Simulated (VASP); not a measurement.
# ScPd (Pm-3m) in VASP: single point with PBEsol

Aim: the single point of ScPd with PBEsol.

Everything below comes from runs of VASP 6.6.1. Logs are shortened: lines on timing, memory, paths and dates and some standing lists are left out, and cuts for length are marked.

## Step 1: The cell of the first run

It takes space group Pm-3m (No. 221, cubic). Conventional cell: a = 3.283 Å, b = 3.283 Å, c = 3.283 Å, α = 90.00°, β = 90.00°, γ = 90.00°. Sc (site symmetry m-3m) has 8 Pd at 2.84 Å and 6 Sc at 3.28 Å within 3.7 Å. Pd (site symmetry m-3m) has 8 Sc at 2.84 Å and 6 Pd at 3.28 Å within 3.7 Å.

## Step 2: Single point, PBEsol

INCAR

```
PREC = Accurate ; ENCUT = 520
EDIFF = 1E-6 ; ISMEAR = 0
SIGMA = 0.15 ; LREAL = False
LASPH = True ; NELM = 60
ALGO = Fast ; ISIF = 2
LWAVE = False ; LCHARG = False
GGA = PS ; NBANDS = 18
```

KPOINTS

```
regular mesh
0
Gamma
  16 16 16
```

POSCAR

```
ScPd
1.0
    3.2830000000      0.0000000000      0.0000000000
    0.0000000000      3.2830000000      0.0000000000
    0.0000000000      0.0000000000      3.2830000000
Sc Pd
1 1
Direct
    0.5000000000      0.5000000000      0.5000000000
    0.0000000000      0.0000000000      0.0000000000
```

Potentials or basis: VASP PAW PBE potentials, release 64 (Sc_sv, Pd).

Run with:

```
> cat potpaw_PBE.64/Sc_sv/POTCAR potpaw_PBE.64/Pd/POTCAR > POTCAR
> mpirun -np 1 vasp_std > vasp.out
```

OUTCAR:

```text
PREC = Accurate
   ENCUT = 520
   EDIFF = 1E-6
   ISMEAR = 0
   LREAL = False
   LASPH = True
   NELM = 60
   ISIF = 2
   GGA = PS

 ion  position               nearest neighbor table
   1  0.500  0.500  0.500-   2 2.84   2 2.84   2 2.84   2 2.84   2 2.84   2 2.84   2 2.84   2 2.84

   2  0.000  0.000  0.000-   1 2.84   1 2.84   1 2.84   1 2.84   1 2.84   1 2.84   1 2.84   1 2.84

  LATTYP: Found a simple cubic cell.
 ALAT       =     3.2830000000

  Lattice vectors:

 A1 = (   3.2830000000,   0.0000000000,   0.0000000000)
 A2 = (   0.0000000000,   3.2830000000,   0.0000000000)
 A3 = (   0.0000000000,   0.0000000000,   3.2830000000)

Analysis of symmetry for initial positions (statically):
=====================================================================
 Subroutine PRICEL returns:
 Original cell was already a primitive cell.

 Routine SETGRP: Setting up the symmetry group for a
 simple cubic supercell.

 Subroutine GETGRP returns: Found 48 space group operations
 (whereof 48 operations were pure point group operations)
 out of a pool of 48 trial point group operations.

The static configuration has the point symmetry O_h .

Analysis of symmetry for dynamics (positions and initial velocities):
=====================================================================
 Subroutine PRICEL returns:
 Original cell was already a primitive cell.

 Routine SETGRP: Setting up the symmetry group for a
 simple cubic supercell.

 Subroutine GETGRP returns: Found 48 space group operations
 (whereof 48 operations were pure point group operations)
 out of a pool of 48 trial point group operations.

The dynamic configuration has the point symmetry O_h .

 Subroutine INISYM returns: Found 48 space group operations
 (whereof 48 operations are pure point group operations),
 and found     1 'primitive' translations

----------------------------------------------------------------------------------------

                                     Primitive cell

  volume of cell :      35.3845

  direct lattice vectors                    reciprocal lattice vectors
     3.283000000  0.000000000  0.000000000     0.304599452  0.000000000  0.000000000
     0.000000000  3.283000000  0.000000000     0.000000000  0.304599452  0.000000000
     0.000000000  0.000000000  3.283000000     0.000000000  0.000000000  0.304599452

  length of vectors
     3.283000000  3.283000000  3.283000000     0.304599452  0.304599452  0.304599452

[... 79 lines left out ...]
   NELM   =     60;   NELMIN=  2; NELMDL= -5     # of ELM steps
   EDIFF  = 0.1E-05   stopping-criterion for ELM
   LREAL  =      F    real-space projection
   EDIFFG = 0.1E-04   stopping-criterion for IOM
   NSW    =      0    number of steps for IOM
   IBRION =     -1    ionic relax: 0-MD 1-quasi-New 2-CG
   NFREE  =      0    steps in history (QN), initial steepest desc. (CG)
   ISIF   =      2    stress and relaxation
   ISYM   =      2    0-nonsym 1-usesym 2-fastsym
   POTIM  = 0.5000    time-step for ionic-motion
   TEBEG  =    0.0;   TEEND  =   0.0 temperature during run
   PSTRESS=    0.0 pullay stress
   NELECT =      21.0000    total number of electrons
   NUPDOWN=      -1.0000    fix difference up-down
   EMIN   =  10.00;   EMAX   =-10.00  energy-range for DOS
   EFERMI =   0.00;   METHOD = LEGACY
   ISMEAR =     0;   SIGMA  =   0.15  broadening in eV -4-tet -1-fermi 0-gaus
   EFERMI_NEDOS =   21; number of points for ismear=-14 and -15
   IALGO  =     68    algorithm
   IMIX   =      4    mixing-type and parameters
     AMIX     =   0.40;   BMIX     =  1.00
     AMIX_MAG =   1.60;   BMIX_MAG =  1.00
  volume/ion in A,a.u.               =      17.69       119.39
  Fermi-wavevector in a.u.,A,eV,Ry     =   1.375763  2.599816 25.752082  1.892725
  Thomas-Fermi vector in A             =   2.501069
   LORBIT       =      0    0 simple, 1 ext, 2 COOP (PROOUT), +10 PAW based schemes
   GGA     = PS    functional components
   LHFCALC =     F    Hartree Fock is set to
   AEXX    =    0.0000 exact exchange contribution
   IVDW    =     0    specifies the selected vdW correction
   LEPSILON=     F    determine dielectric tensor
   LRPA    =     F    only Hartree local field effects (RPA)
 non-spin polarized calculation
 RMM-DIIS sequential band-by-band and
 Gauss-broadening in eV      SIGMA  =   0.15
  energy-cutoff  :      520.00
  volume of cell :       35.38
 maximum number of plane-waves:       972
   NGX = 13   NGY = 13   NGZ = 13

 number of electron      21.0000005 magnetization

 Free energy of the ion-electron system (eV)
  ---------------------------------------------------
  ext. energy  EPLUGINS =         0.00000000
  ---------------------------------------------------
  free energy    TOTEN  =       -14.35494851 eV

  energy without entropy =      -14.34055490  energy(sigma->0) =      -14.34775170

 E-fermi :   7.3423     XC(G=0): -11.8649

 val. band max:        7.3402268399   @ k =   0.4375   0.3750   0.3125
 cond. band min:       7.3601548218   @ k =   0.4375   0.4375   0.1875
 fundamental gap:      0.0199279818
 Fermi energy:         7.3422728976

 k-point     1 :       0.0000    0.0000    0.0000
  band No.  band energies     occupation
      1     -42.3300      2.00000
      2     -20.9457      2.00000
      3     -20.9457      2.00000
      4     -20.9457      2.00000
      5       0.4910      2.00000
      6       2.5895      2.00000
[... 481 lines left out ...]
      5       2.9041      2.00000
      6       3.4241      2.00000
[... 10 lines left out ...]
     17      18.8376      0.00000
     18      19.7669      0.00000

 [... further k-points ...]

------------------------ aborting loop because EDIFF is reached ----------------------------------------

  FORCE on cell =-STRESS in cart. coord.  units (eV):
  Direction    XX          YY          ZZ          XY          YZ          ZX
  --------------------------------------------------------------------------------------
  -------------------------------------------------------------------------------------
  Total       -0.3804967     -0.3804967     -0.3804967      0.0000000      0.0000000      0.0000000
  in kB      -17.2285527    -17.2285527    -17.2285527      0.0000000      0.0000000      0.0000000
  external PRESSURE =     -17.2285527 kB  Pullay stress =       0.0000000 kB

 VOLUME and BASIS-vectors are now :
 -----------------------------------------------------------------------------
  energy-cutoff  :      520.00
  volume of cell :       35.38
      direct lattice vectors                 reciprocal lattice vectors
     3.283000000  0.000000000  0.000000000     0.304599452  0.000000000  0.000000000
     0.000000000  3.283000000  0.000000000     0.000000000  0.304599452  0.000000000
     0.000000000  0.000000000  3.283000000     0.000000000  0.000000000  0.304599452

 POSITION                                       TOTAL-FORCE (eV/Angst)
 -----------------------------------------------------------------------------------
      1.64150      1.64150      1.64150         0.000000      0.000000      0.000000
      0.00000      0.00000      0.00000         0.000000      0.000000      0.000000
 -----------------------------------------------------------------------------------
    total drift:                                0.000000      0.000000     -0.000000

  FREE ENERGIE OF THE ION-ELECTRON SYSTEM (eV)
  ---------------------------------------------------
  free  energy   TOTEN  =       -14.3549485095 eV

  energy  without entropy=      -14.3405548958  energy(sigma->0) =      -14.34775170
```

It took 3.3 min on 1 thread of AMD EPYC 7R43 (Zen 3), shared host; peak memory 0.18 GiB.

What came out:

- Free energy: -14.3549 eV
- Pressure: -1.7 GPa
- Band gap on the k mesh: zero (an odd number of electrons rules out a gap without spin polarisation)

Caveat: the PAW data sets were made with another functional, which shifts forces and pressure a little.
